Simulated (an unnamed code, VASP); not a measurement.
**CdF2 in two plane-wave programs**

Aim: how closely do two programs agree when they are given the same cell, functional and k mesh? The cell is taken from a series of runs on this material, whose earlier steps may have relaxed, scaled, displaced or heated it; both programs get it as it stands.

Program: the unnamed code. Level of theory: plane waves, with VASP 6.6.1 beside it; HSE06. Results are calculated unless marked as measured.

## 1. Starting point

It takes space group Fm-3m (No. 225, cubic). Conventional cell: a = 5.481 Å, b = 5.481 Å, c = 5.481 Å, α = 90.00°, β = 90.00°, γ = 90.00°. Nearest to Cd lie 8 F at 2.37 Å. F has 4 Cd at 2.37 Å nearest. Farther neighbours and most contacts between anions are not listed.

## 2. VASP: single point, HSE06

With cell and atoms fixed, the geometry can't cause a difference; cores, projectors, grids and the points listed under the comparison can.

Lines of VASP's logs that name or quote its potential files are left out.

The run reads the wave functions of an earlier VASP run, which isn't shown here.

Input file INCAR:

```
SYSTEM = CdF2
PREC = Accurate
ENCUT = 520
EDIFF = 1E-06
NELM = 100
ISMEAR = 0
SIGMA = 0.01
LREAL = .FALSE.
ALGO = Normal
LHFCALC = .TRUE.
AEXX = 0.25
GGA = PE
HFSCREEN = 0.208
LASPH = .TRUE.
NBANDS = 19
PRECFOCK = Fast
LORBIT = 11
LWAVE = .FALSE.
LCHARG = .FALSE.
KPAR = 8
ISIF = 2
```

Input file POSCAR:

```
CdF2
1.0
    0.0000000000      2.7406540682      2.7406540682
    2.7406540682      0.0000000000      2.7406540682
    2.7406540682      2.7406540682      0.0000000000
Cd F
1 2
Direct
    0.0000000000      0.0000000000      0.0000000000
    0.2500000000      0.2500000000      0.2500000000
    0.7500000000      0.7500000000      0.7500000000
```

Input file KPOINTS:

```
Automatic mesh
0
Gamma
4 4 4
0 0 0
```

PAW data sets: Cd and F (PBE family, release 64).

The run is started by

```bash
mpirun -np 8 vasp_std
```

Numbers of over 12 decimals in the logs are rounded to 6 here.

The log of the run:

```text
[banner, memory and clock lines left out]
running    8 mpi-ranks, on    1 nodes
 distrk:  each k-point on    1 cores,    8 groups
 distr:  one band on    1 cores,    1 groups

 POSCAR found type information on POSCAR CdF
 POSCAR found :  2 types and       3 ions
|                                                                             |
|           W    W    AA    RRRRR   N    N  II  N    N   GGGG   !!!           |
|           W    W   A  A   R    R  NN   N  II  NN   N  G    G  !!!           |
|           W    W  A    A  R    R  N N  N  II  N N  N  G       !!!           |
|           W WW W  AAAAAA  RRRRR   N  N N  II  N  N N  G  GGG   !            |
|           WW  WW  A    A  R   R   N   NN  II  N   NN  G    G                |
|           W    W  A    A  R    R  N    N  II  N    N   GGGG   !!!           |
|                                                                             |
|     For optimal performance we recommend to set                             |
|       NCORE = 2 up to number-of-cores-per-socket                            |
|     NCORE specifies how many cores store one orbital (NPAR=cpu/NCORE).      |
|     This setting can greatly improve the performance of VASP for DFT.       |
|     The default, NCORE=1 might be grossly inefficient on modern             |
|     multi-core architectures or massively parallel machines. Do your        |
|     Unfortunately you need to use the default for GW and RPA                |
|     calculations (for HF NCORE is supported but not extensively tested      |
|     yet).                                                                   |
|                                                                             |

 LDA part: xc-table for (Slater+PW92), standard interpolation
 found WAVECAR, reading the header
 POSCAR, INCAR and KPOINTS ok, starting setup
 FFT: planning ... GRIDC
 FFT: planning ... GRID_SOFT
 FFT: planning ... GRID
 reading WAVECAR
 the WAVECAR file was read successfully
 initial charge from wavefunction
 entering main loop
       N       E                     dE             d eps       ncg     rms          rms(c)
DAV:   1    -0.143697595102E+02   -0.14370E+02   -0.61203E-01   304   0.656E+00    0.105E+00
DAV:   2    -0.143657143496E+02    0.40452E-02   -0.41057E-02   304   0.182E+00    0.754E-01
DAV:   3    -0.143631452184E+02    0.25691E-02   -0.11654E-02   313   0.977E-01    0.462E-01
DAV:   4    -0.143627748687E+02    0.37035E-03   -0.60332E-04   310   0.326E-01    0.278E-01
DAV:   5    -0.143625696635E+02    0.20521E-03   -0.22223E-04   304   0.182E-01    0.166E-01
DAV:   6    -0.143625168994E+02    0.52764E-04   -0.33645E-05   304   0.675E-02    0.982E-02
DAV:   7    -0.143624989531E+02    0.17946E-04   -0.87764E-06   304   0.397E-02    0.593E-02
DAV:   8    -0.143624944463E+02    0.45067E-05   -0.45867E-06   304   0.249E-02    0.369E-02
DAV:   9    -0.143624934671E+02    0.97922E-06   -0.10754E-06   240   0.128E-02
   1 F= -.14362493E+02 E0= -.14362493E+02  d E =-.747289-101
```

From OUTCAR (step 2):

```text
ion  position               nearest neighbor table
   1  0.000  0.000  0.000-   3 2.37   3 2.37   3 2.37   2 2.37   3 2.37   2 2.37   2 2.37   2 2.37

  LATTYP: Found a face centered cubic cell.
 ALAT       =     5.4813081364

 Subroutine GETGRP returns: Found 48 space group operations
 (whereof 48 operations were pure point group operations)

The static configuration has the point symmetry O_h .

 Found      8 irreducible k-points:

   k-points           NKPTS =      8   k-points in BZ     NKDIM =     64   number of bands    NBANDS=     19

   dimension x,y,z NGX =    30 NGY =   30 NGZ =   30
   dimension x,y,z NGXF=    60 NGYF=   60 NGZF=   60

   ENCUT  =  520.0 eV  38.22 Ry    6.18 a.u.   7.21  7.21  7.21*2*pi/ulx,y,z

   NELECT =      26.0000    total number of electrons

 k-points in reciprocal lattice and weights: Automatic mesh
   0.00000000  0.00000000  0.00000000       0.016
   0.25000000  0.00000000  0.00000000       0.125
   0.50000000  0.00000000  0.00000000       0.062
   0.25000000  0.25000000  0.00000000       0.094
   0.50000000  0.25000000  0.00000000       0.375
  -0.25000000  0.25000000  0.00000000       0.188
   0.50000000  0.50000000  0.00000000       0.047
  -0.25000000  0.50000000  0.25000000       0.094

  exchange ACFDT corr.  =         0.00000000  see jH, gK, PRB 81, 115126

 average (electrostatic) potential at core
       1 -33.1584       2 -70.8290       3 -70.8290

 E-fermi :  -3.0620

 k-point     1 :       0.0000    0.0000    0.0000
  band No.  band energies     occupation
    ...
      9      -4.0952      2.00000
     10      -4.0950      2.00000
     11      -3.8569      2.00000
     12      -3.8568      2.00000
     13      -3.8567      2.00000
     14       1.7478      0.00000
     15      11.4855      0.00000
     16      11.4855      0.00000
     17      11.4855      0.00000
     18      16.1123      0.00000
    ...

 k-point     2 :       0.2500    0.0000    0.0000
  band No.  band energies     occupation
    ...
      9      -4.5249      2.00000
     10      -4.5248      2.00000
     11      -4.3282      2.00000
     12      -3.7477      2.00000
     13      -3.7476      2.00000
     14       3.5515      0.00000
     15       9.5578      0.00000
     16      12.3074      0.00000
     17      12.3075      0.00000
     18      17.5012      0.00000
    ...

 k-point     3 :       0.5000    0.0000    0.0000
  band No.  band energies     occupation
    ...
      9      -5.3415      2.00000
     10      -4.9510      2.00000
     11      -4.9508      2.00000
     12      -3.6949      2.00000
     13      -3.6948      2.00000
     14       5.8633      0.00000
     15       7.8295      0.00000
     16      13.2971      0.00000
     17      13.2972      0.00000
     18      16.8347      0.00000
    ...

  Total       -0.6956005     -0.6956005     -0.6956005      0.0000000      0.0000000     -0.0000000
  in kB      -27.0693493    -27.0693493    -27.0693493      0.0000000      0.0000000     -0.0000000
  external PRESSURE =     -27.0693493 kB  Pullay stress =       0.0000000 kB

  energy-cutoff  :      520.00
  volume of cell :       41.17
      direct lattice vectors                 reciprocal lattice vectors
     0.000000000  2.740654068  2.740654068    -0.182438202  0.182438202  0.182438202
     2.740654068  0.000000000  2.740654068     0.182438202 -0.182438202  0.182438202
     2.740654068  2.740654068  0.000000000     0.182438202  0.182438202 -0.182438202

 POSITION                                       TOTAL-FORCE (eV/Angst)
 -----------------------------------------------------------------------------------
      0.00000      0.00000      0.00000         0.000000     -0.000000      0.000000
      1.37033      1.37033      1.37033        -0.000000     -0.000000     -0.000000
      4.11098      4.11098      4.11098        -0.000000      0.000000      0.000000
 -----------------------------------------------------------------------------------
    total drift:                               -0.000000     -0.000000     -0.000000

  FREE ENERGIE OF THE ION-ELECTRON SYSTEM (eV)
  ---------------------------------------------------
  free  energy   TOTEN  =       -14.3624934671 eV

  energy  without entropy=      -14.3624934671  energy(sigma->0) =      -14.36249347

 total charge
# of ion       s       p       d       tot
------------------------------------------
    1        0.185   0.163   9.709  10.058
    2        1.745   4.376   0.000   6.120
    3        1.745   4.376   0.000   6.120
--------------------------------------------------
tot          3.675   8.914   9.709  22.298

[... 3 further parts left out ...]
```

The k-mesh is coarse for exact exchange; levels may shift by about 0.1 eV on a finer one.

[end of part 1 of 2]

[Lines on the potential files, build, host, timing and source positions are cut from VASP's logs without a mark.]

[Logs are printed without paths, hosts, clocks, repeated set-up lines and the standing remarks that a program may print on its own settings, such as how far it seeks lower states.]

[Hosts, paths, dates, database ids (printed as entryN), source tags and the programs' standing remarks are cut or masked in the printed files.]

[VASP runs that did not converge can be left out without a line of their own.]
